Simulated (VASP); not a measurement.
**Band gap of BaO: cutoff, mesh and cell**

Aim: test what besides the functional moves the gap of BaO. The starting structure is a cell with measured lattice constants from the literature and the atomic positions of a Crystallography Open Database entry. Cell and atoms stay as given unless a step says otherwise.

Program: VASP 6.6.1. Level of theory: Kohn-Sham DFT with plane waves and PAW; LDA. Results are calculated unless marked as measured.

**1. Set-up**

The structure is cubic, space group Fm-3m (No. 225). The conventional cell has a = 5.539 Å, b = 5.539 Å, c = 5.539 Å, α = 90.00°, β = 90.00°, γ = 90.00°. Nearest to Ba lie 6 O at 2.77 Å. Nearest to O lie 6 Ba at 2.77 Å. Farther neighbours and most contacts between anions are not listed.

Structure file:

```xyz
2
Lattice="0.0000 2.7695 2.7695 2.7695 0.0000 2.7695 2.7695 2.7695 0.0000" Properties=species:S:1:pos:R:3 pbc="T T T"
Ba    0.0000    0.0000    0.0000
O     2.7695    2.7695    2.7695
```

**2. Reference bands**

Input file INCAR:

```
SYSTEM = BaO
PREC = Accurate
ENCUT = 460
EDIFF = 1E-06
NELM = 100
ISMEAR = 0
SIGMA = 0.03
LREAL = .FALSE.
ALGO = Normal
GGA = CA
NBANDS = 20
LORBIT = 11
LWAVE = .FALSE.
LCHARG = .FALSE.
KPAR = 4
LASPH = .TRUE.
```

Input file POSCAR:

```
BaO
1.0
    0.0000000000      2.7695000000      2.7695000000
    2.7695000000      0.0000000000      2.7695000000
    2.7695000000      2.7695000000      0.0000000000
Ba O
1 1
Direct
    0.0000000000      0.0000000000      0.0000000000
    0.5000000000      0.5000000000      0.5000000000
```

Input file KPOINTS:

```
Automatic mesh
0
Gamma
6 6 6
0 0 0
```

Input file KPOINTS_OPT:

```
Line mode
10
Line-mode
Reciprocal
  0.00000000   0.00000000   0.00000000 GAMMA
  0.50000000   0.00000000   0.50000000 X

  0.50000000   0.00000000   0.50000000 X
  0.50000000   0.25000000   0.75000000 W

  0.50000000   0.25000000   0.75000000 W
  0.37500000   0.37500000   0.75000000 K

  0.37500000   0.37500000   0.75000000 K
  0.00000000   0.00000000   0.00000000 GAMMA

  0.00000000   0.00000000   0.00000000 GAMMA
  0.50000000   0.50000000   0.50000000 L

  0.50000000   0.50000000   0.50000000 L
  0.62500000   0.25000000   0.62500000 U

  0.62500000   0.25000000   0.62500000 U
  0.50000000   0.25000000   0.75000000 W

  0.50000000   0.25000000   0.75000000 W
  0.50000000   0.50000000   0.50000000 L

  0.50000000   0.50000000   0.50000000 L
  0.37500000   0.37500000   0.75000000 K

  0.62500000   0.25000000   0.62500000 U
  0.50000000   0.00000000   0.50000000 X
```

The projector-augmented-wave data sets are Ba_sv and O (LDA family, release 64).

Started as:

```bash
$ mpirun -np 4 vasp_std
```

Log:

```text
[banner, memory and clock lines left out]
running    4 mpi-ranks, on    1 nodes
 distrk:  each k-point on    1 cores,    4 groups
 distr:  one band on    1 cores,    1 groups

 POSCAR found type information on POSCAR BaO
 POSCAR found :  2 types and       2 ions
 LDA part: xc-table for (Slater(with rela. corr.)+CA(PZ))
 , standard interpolation
 POSCAR, INCAR and KPOINTS ok, starting setup
 FFT: planning ... GRIDC
 FFT: planning ... GRID_SOFT
 FFT: planning ... GRID
 WAVECAR not read
 entering main loop
       N       E                     dE             d eps       ncg     rms          rms(c)
DAV:   1     0.658620944095E+02    0.65862E+02   -0.70082E+03   640   0.680E+02
DAV:   2    -0.122061438557E+02   -0.78068E+02   -0.72628E+02   840   0.168E+02
DAV:   3    -0.156376827335E+02   -0.34315E+01   -0.33975E+01   848   0.296E+01
DAV:   4    -0.156673472692E+02   -0.29665E-01   -0.29658E-01   752   0.270E+00
DAV:   5    -0.156677731116E+02   -0.42584E-03   -0.42584E-03   776   0.274E-01    0.935E+00
DAV:   6    -0.134451232209E+02    0.22226E+01   -0.45063E+00   696   0.160E+01    0.631E+00
DAV:   7    -0.131696564817E+02    0.27547E+00   -0.39891E-01   744   0.450E+00    0.229E+00
DAV:   8    -0.131061183663E+02    0.63538E-01   -0.12711E-01   784   0.253E+00    0.495E-01
DAV:   9    -0.131034988265E+02    0.26195E-02   -0.63212E-03   788   0.620E-01    0.192E-01
DAV:  10    -0.131035204400E+02   -0.21614E-04   -0.12168E-03   704   0.225E-01    0.890E-02
DAV:  11    -0.131034786492E+02    0.41791E-04   -0.22832E-04   732   0.102E-01    0.300E-02
DAV:  12    -0.131034717185E+02    0.69306E-05   -0.13991E-05   740   0.238E-02    0.738E-03
DAV:  13    -0.131034707069E+02    0.10117E-05   -0.15339E-06   736   0.922E-03    0.132E-03
DAV:  14    -0.131034707460E+02   -0.39147E-07   -0.14714E-07   392   0.270E-03
   1 F= -.13103471E+02 E0= -.13103471E+02  d E =-.256576E-11
 Start KPOINTS_OPT (optional k-point list driver)
k-point batch [1-16\100]
       N       E                     dE             ncg
DAV:   1    -0.801683032133E+03   -0.67680E+04      640
DAV:   2    -0.193060491589E+04   -0.11289E+04      828
DAV:   3    -0.197588183204E+04   -0.45277E+02      824
DAV:   4    -0.197638980037E+04   -0.50797E+00      784
DAV:   5    -0.197639701864E+04   -0.72183E-02      776
DAV:   6    -0.197639715423E+04   -0.13559E-03      808
DAV:   7    -0.197639715730E+04   -0.30691E-05      728
DAV:   8    -0.197639715739E+04   -0.84005E-07      500
[...]
k-point batch [97-100\100]
       N       E                     dE             ncg
DAV:   1     0.650614617483E+04   -0.26910E+04      160
DAV:   2     0.623025486777E+04   -0.27589E+03      188
DAV:   3     0.621806823850E+04   -0.12187E+02      216
DAV:   4     0.621798601666E+04   -0.82222E-01      204
DAV:   5     0.621798532011E+04   -0.69654E-03      200
DAV:   6     0.621798531191E+04   -0.82057E-05      200
DAV:   7     0.621798531181E+04   -0.10289E-06      168
```

The job ended after 12 s (4 MPI ranks of AMD EPYC 9R14 (Zen 4), shared host; peak memory 0.5 GiB).

Lines that name or quote the potential files are left out of all logs, and their timing lines are given in words.

Parts of OUTCAR (step 2):

```text
ion  position               nearest neighbor table
   1  0.000  0.000  0.000-   2 2.77   2 2.77   2 2.77   2 2.77   2 2.77   2 2.77
   2  0.500  0.500  0.500-   1 2.77   1 2.77   1 2.77   1 2.77   1 2.77   1 2.77

  LATTYP: Found a face centered cubic cell.
 ALAT       =     5.5390000000

 Subroutine GETGRP returns: Found 48 space group operations
 (whereof 48 operations were pure point group operations)

The static configuration has the point symmetry O_h .

 Found     16 irreducible k-points:

   k-points           NKPTS =     16   k-points in BZ     NKDIM =     16   number of bands    NBANDS=     20

   dimension x,y,z NGX =    28 NGY =   28 NGZ =   28
   dimension x,y,z NGXF=    56 NGYF=   56 NGZF=   56

   ENCUT  =  460.0 eV  33.81 Ry    5.81 a.u.   6.85  6.85  6.85*2*pi/ulx,y,z

   NELECT =      16.0000    total number of electrons

 k-points in reciprocal lattice and weights: Automatic mesh
   0.00000000  0.00000000  0.00000000       0.005
   0.16666667  0.00000000  0.00000000       0.037
   0.33333333  0.00000000  0.00000000       0.037
   0.50000000  0.00000000  0.00000000       0.019
   0.16666667  0.16666667  0.00000000       0.028
   0.33333333  0.16666667  0.00000000       0.111
   0.50000000  0.16666667  0.00000000       0.111
  -0.33333333  0.16666667  0.00000000       0.111
  -0.16666667  0.16666667  0.00000000       0.056
[...]
-0.33333333  0.33333333  0.16666667       0.111
  -0.33333333  0.50000000  0.16666667       0.056

 average (electrostatic) potential at core
       1 -35.2372       2 -72.0477

 E-fermi :   1.6605

 k-point     1 :       0.0000    0.0000    0.0000
  band No.  band energies     occupation
    ...
      4      -8.7264      2.00000
      5      -8.7264      2.00000
      6       1.1693      2.00000
      7       1.1693      2.00000
      8       1.1693      2.00000
      9       4.8596      0.00000
     10       6.1362      0.00000
     11       6.1362      0.00000
     12       6.1362      0.00000
     13       8.4507      0.00000
    ...

 k-point     2 :       0.1667    0.0000    0.0000
  band No.  band energies     occupation
    ...
      4      -8.7586      2.00000
      5      -8.7586      2.00000
      6       0.6027      2.00000
      7       0.8311      2.00000
      8       0.8311      2.00000
      9       5.7993      0.00000
     10       6.1138      0.00000
     11       6.6500      0.00000
     12       6.6500      0.00000
     13       9.1391      0.00000
    ...

 k-point     3 :       0.3333    0.0000    0.0000
  band No.  band energies     occupation
    ...
      4      -8.8207      2.00000
      5      -8.8207      2.00000
      6      -0.2124      2.00000
      7       0.2628      2.00000
      8       0.2628      2.00000
      9       6.0509      0.00000
     10       7.8900      0.00000
     11       7.8900      0.00000
     12       8.2461      0.00000
     13      10.6815      0.00000
    ...

  Total       -0.7669393     -0.7669393     -0.7669393      0.0000000      0.0000000     -0.0000000
  in kB      -28.9226098    -28.9226098    -28.9226098      0.0000000      0.0000000     -0.0000000
  external PRESSURE =     -28.9226098 kB  Pullay stress =       0.0000000 kB

  energy-cutoff  :      460.00
  volume of cell :       42.48
      direct lattice vectors                 reciprocal lattice vectors
     0.000000000  2.769500000  2.769500000    -0.180538003  0.180538003  0.180538003
     2.769500000  0.000000000  2.769500000     0.180538003 -0.180538003  0.180538003
     2.769500000  2.769500000  0.000000000     0.180538003  0.180538003 -0.180538003

 POSITION                                       TOTAL-FORCE (eV/Angst)
 -----------------------------------------------------------------------------------
      0.00000      0.00000      0.00000        -0.000000     -0.000000     -0.000000
      2.76950      2.76950      2.76950         0.000000      0.000000      0.000000
 -----------------------------------------------------------------------------------
    total drift:                                0.000000      0.000000      0.000000

  FREE ENERGIE OF THE ION-ELECTRON SYSTEM (eV)
  ---------------------------------------------------
  free  energy   TOTEN  =       -13.1034707460 eV

  energy  without entropy=      -13.1034707460  energy(sigma->0) =      -13.10347075

 total charge
# of ion       s       p       d       tot
------------------------------------------
    1        2.016   5.611   0.343   7.970
    2        1.555   3.359   0.000   4.915
--------------------------------------------------
tot          3.571   8.970   0.343  12.884

[... 3 further parts left out ...]
```

At this level the cell is under a tension of 2.9 GPa, so at these settings it is away from equilibrium.

The reference gap is 1.826 eV.

**3. Bands with cell and atoms relaxed by LDA**

Against step 2 the input has another starting structure. The cell comes from a relaxation at this level, not shown (41.15 Å³).

INCAR is that of step 2.

Input file POSCAR:

```
BaO
1.0
    0.0000000000      2.7401539129      2.7401539129
    2.7401539129      0.0000000000      2.7401539129
    2.7401539129      2.7401539129      0.0000000000
Ba O
1 1
Direct
    0.0000000000      0.0000000000      0.0000000000
    0.5000000000      0.5000000000      0.5000000000
```

KPOINTS is that of step 2.

KPOINTS_OPT is that of step 2.

Started as:

```bash
$ mpirun -np 4 vasp_std
```

Log:

```text
[... set-up lines as in an earlier step ...]
 entering main loop
       N       E                     dE             d eps       ncg     rms          rms(c)
DAV:   1     0.683437759217E+02    0.68344E+02   -0.71295E+03   640   0.680E+02
DAV:   2    -0.122634941489E+02   -0.80607E+02   -0.73241E+02   852   0.165E+02
DAV:   3    -0.156558557388E+02   -0.33924E+01   -0.33648E+01   788   0.305E+01
DAV:   4    -0.156929563229E+02   -0.37101E-01   -0.37088E-01   764   0.344E+00
[...]
DAV:  11    -0.131140559624E+02    0.44161E-04   -0.21869E-04   724   0.101E-01    0.291E-02
DAV:  12    -0.131140505159E+02    0.54466E-05   -0.11407E-05   756   0.218E-02    0.606E-03
DAV:  13    -0.131140497811E+02    0.73479E-06   -0.11149E-06   700   0.854E-03
   1 F= -.13114050E+02 E0= -.13114050E+02  d E =-.230389E-21
 Start KPOINTS_OPT (optional k-point list driver)
k-point batch [1-16\100]
       N       E                     dE             ncg
DAV:   1    -0.719562717331E+03   -0.66330E+04      640
DAV:   2    -0.187611058843E+04   -0.11565E+04      820
DAV:   3    -0.192545898985E+04   -0.49348E+02      804
DAV:   4    -0.192596535401E+04   -0.50636E+00      824
DAV:   5    -0.192597149522E+04   -0.61412E-02      792
DAV:   6    -0.192597159605E+04   -0.10084E-03      824
DAV:   7    -0.192597159811E+04   -0.20593E-05      708
DAV:   8    -0.192597159816E+04   -0.50667E-07      504
[...]
k-point batch [97-100\100]
       N       E                     dE             ncg
DAV:   1     0.631945736177E+04   -0.25244E+04      160
DAV:   2     0.604081978936E+04   -0.27864E+03      216
DAV:   3     0.603018791743E+04   -0.10632E+02      216
DAV:   4     0.603006848825E+04   -0.11943E+00      204
DAV:   5     0.603006746041E+04   -0.10278E-02      188
DAV:   6     0.603006744875E+04   -0.11665E-04      220
DAV:   7     0.603006744859E+04   -0.16001E-06      156
```

The job ended after 13 s (4 MPI ranks; peak memory 0.5 GiB).

OUTCAR, selected parts (step 3):

```text
  Total       -0.0916971     -0.0916971     -0.0916971      0.0000000      0.0000000      0.0000000
  in kB       -3.5703545     -3.5703545     -3.5703545      0.0000000      0.0000000      0.0000000
  external PRESSURE =      -3.5703545 kB  Pullay stress =       0.0000000 kB

 POSITION                                       TOTAL-FORCE (eV/Angst)
 -----------------------------------------------------------------------------------
      0.00000      0.00000      0.00000         0.000000     -0.000000      0.000000
      2.74015      2.74015      2.74015        -0.000000      0.000000     -0.000000
 -----------------------------------------------------------------------------------
    total drift:                                0.000000      0.000000      0.000000

  FREE ENERGIE OF THE ION-ELECTRON SYSTEM (eV)
  ---------------------------------------------------
  free  energy   TOTEN  =       -13.1140497811 eV

  energy  without entropy=      -13.1140497811  energy(sigma->0) =      -13.11404978

[... 1 part as in an earlier step ...]

[... 2 further parts left out ...]
[key lines of the parts left out:]
E-fermi :   1.9627
```

With cell and atoms relaxed by LDA the gap is 1.703 eV, -0.122 eV from the reference.

**4. Bands with no band path**

Against step 2 the input has no band path (also changed: NBANDS).

Changes to INCAR since step 3:

```diff
@@ -10,3 +10,3 @@
 GGA = CA
-NBANDS = 20
+NBANDS = 14
 LORBIT = 11
```

Input file POSCAR:

```
BaO
1.0
    0.0000000000      2.7695000000      2.7695000000
    2.7695000000      0.0000000000      2.7695000000
    2.7695000000      2.7695000000      0.0000000000
Ba O
1 1
Direct
    0.0000000000      0.0000000000      0.0000000000
    0.5000000000      0.5000000000      0.5000000000
```

KPOINTS is that of step 3.

Started as:

```bash
$ mpirun -np 4 vasp_std
```

Log:

```text
[... set-up lines as in an earlier step ...]
 entering main loop
       N       E                     dE             d eps       ncg     rms          rms(c)
DAV:   1     0.714360486639E+02    0.71436E+02   -0.74814E+03   448   0.971E+02
DAV:   2    -0.116455410625E+02   -0.83082E+02   -0.74554E+02   624   0.194E+02
DAV:   3    -0.155958869006E+02   -0.39503E+01   -0.39116E+01   538   0.435E+01
DAV:   4    -0.156655659737E+02   -0.69679E-01   -0.69654E-01   540   0.613E+00
[...]
DAV:  11    -0.131034775545E+02    0.46249E-04   -0.19037E-04   472   0.136E-01    0.320E-02
DAV:  12    -0.131034707173E+02    0.68372E-05   -0.95395E-06   504   0.287E-02    0.220E-03
DAV:  13    -0.131034707056E+02    0.11716E-07   -0.54383E-07   302   0.569E-03
   1 F= -.13103471E+02 E0= -.13103471E+02  d E =-.146824E-11
```

It took 3.8 s on 4 MPI ranks; peak memory 0.45 GiB.

Parts of OUTCAR (step 4):

```text
  Total       -0.7641065     -0.7641065     -0.7641065      0.0000000      0.0000000     -0.0000000
  in kB      -28.8157812    -28.8157812    -28.8157812      0.0000000      0.0000000     -0.0000000
  external PRESSURE =     -28.8157812 kB  Pullay stress =       0.0000000 kB

 POSITION                                       TOTAL-FORCE (eV/Angst)
 -----------------------------------------------------------------------------------
      0.00000      0.00000      0.00000         0.000000      0.000000     -0.000000
      2.76950      2.76950      2.76950        -0.000000     -0.000000      0.000000
 -----------------------------------------------------------------------------------
    total drift:                                0.000000      0.000000      0.000000

  FREE ENERGIE OF THE ION-ELECTRON SYSTEM (eV)
  ---------------------------------------------------
  free  energy   TOTEN  =       -13.1034707056 eV

  energy  without entropy=      -13.1034707056  energy(sigma->0) =      -13.10347071

[... 1 part as in an earlier step ...]

[... 2 further parts left out ...]
[key lines of the parts left out:]
E-fermi :   1.6621
```

With no band path the gap is 1.826 eV, +0.000 eV from the reference, read on the mesh alone.

**5. Bands with a cutoff of 640 eV**

Against step 2 the input has ENCUT = 640.

Changes to INCAR since step 4:

```diff
@@ -2,3 +2,3 @@
 PREC = Accurate
-ENCUT = 460
+ENCUT = 640
 EDIFF = 1E-06
@@ -10,3 +10,3 @@
 GGA = CA
-NBANDS = 14
+NBANDS = 20
 LORBIT = 11
```

POSCAR is that of step 4.

KPOINTS is that of step 4.

KPOINTS_OPT is that of step 3.

Started as:

```bash
$ mpirun -np 4 vasp_std
```

Log:

```text
[... set-up lines as in an earlier step ...]
 entering main loop
       N       E                     dE             d eps       ncg     rms          rms(c)
DAV:   1     0.813229996612E+02    0.81323E+02   -0.85785E+03   640   0.883E+02
DAV:   2    -0.113790867189E+02   -0.92702E+02   -0.81421E+02   828   0.184E+02
DAV:   3    -0.156155028398E+02   -0.42364E+01   -0.41908E+01   808   0.349E+01
DAV:   4    -0.156706008898E+02   -0.55098E-01   -0.55075E-01   752   0.396E+00
[...]
DAV:  11    -0.131035487168E+02    0.34618E-04   -0.21886E-04   736   0.102E-01    0.308E-02
DAV:  12    -0.131035410188E+02    0.76981E-05   -0.14636E-05   748   0.250E-02    0.723E-03
DAV:  13    -0.131035400888E+02    0.92999E-06   -0.13840E-06   736   0.876E-03
   1 F= -.13103540E+02 E0= -.13103540E+02  d E =-.205228E-11
 Start KPOINTS_OPT (optional k-point list driver)
k-point batch [1-16\100]
       N       E                     dE             ncg
DAV:   1    -0.540597378888E+03   -0.79241E+04      640
DAV:   2    -0.190837890332E+04   -0.13678E+04      832
DAV:   3    -0.197578301503E+04   -0.67404E+02      860
DAV:   4    -0.197647939791E+04   -0.69638E+00      788
DAV:   5    -0.197648745354E+04   -0.80556E-02      800
DAV:   6    -0.197648758162E+04   -0.12809E-03      796
DAV:   7    -0.197648758430E+04   -0.26708E-05      732
DAV:   8    -0.197648758436E+04   -0.60144E-07      532
[...]
k-point batch [97-100\100]
       N       E                     dE             ncg
DAV:   1     0.780920389532E+04   -0.26636E+04      160
DAV:   2     0.747346850600E+04   -0.33574E+03      200
DAV:   3     0.745802233962E+04   -0.15446E+02      212
DAV:   4     0.745786829390E+04   -0.15405E+00      200
DAV:   5     0.745786689214E+04   -0.14018E-02      192
DAV:   6     0.745786687438E+04   -0.17760E-04      208
DAV:   7     0.745786687409E+04   -0.29143E-06      180
```

The job ended after 17 s (4 MPI ranks; peak memory 0.63 GiB).

[end of part 1 of 2]

[Lines on the potential files, build, host, timing and source positions are cut from VASP's logs without a mark.]

[Logs are printed without paths, hosts, clocks, repeated set-up lines and the standing remarks that a program may print on its own settings, such as how far it seeks lower states.]

[Hosts, paths, dates, database ids (printed as entryN), source tags and the programs' standing remarks are cut or masked in the printed files.]
